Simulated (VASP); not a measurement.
Input of a VASP 6.6.1 run:

The input INCAR:

```
ALGO = Normal
EDIFF = 1E-6
ENCUT = 520
ISIF = 2
ISMEAR = -1
LASPH = True
LCHARG = False
LREAL = False
LWAVE = False
NBANDS = 19
NELM = 100
PREC = Accurate
SIGMA = 0.05
```

KPOINTS

```
k-points
0
Gamma
  10 10 10
```

Contents of POSCAR:

```
LaTl
1.0
    3.9360000000      0.0000000000      0.0000000000
    0.0000000000      3.9360000000      0.0000000000
    0.0000000000      0.0000000000      3.9360000000
La Tl
1 1
Direct
    0.0000000000      0.0000000000      0.0000000000
    0.5000000000      0.5000000000      0.5000000000
```

Potentials or basis: VASP PAW LDA potentials, release 64 (La, Tl_d).

Command:

```console
$ cat potpaw_LDA.64/La/POTCAR potpaw_LDA.64/Tl_d/POTCAR > POTCAR
$ mpirun -np 1 vasp_std > vasp.out
```

(1) What does it give for the pressure?

(2) What does it give for the band gap on the k mesh?

Results:

(1) -2.4 GPa.

(2) none (metal or under the smearing width).

Cost: the LDA single point behind this (2 atoms in its input) took 29 s (wall time) on one MPI rank of AMD EPYC 9R14 (Zen 4). The host was shared with other jobs.
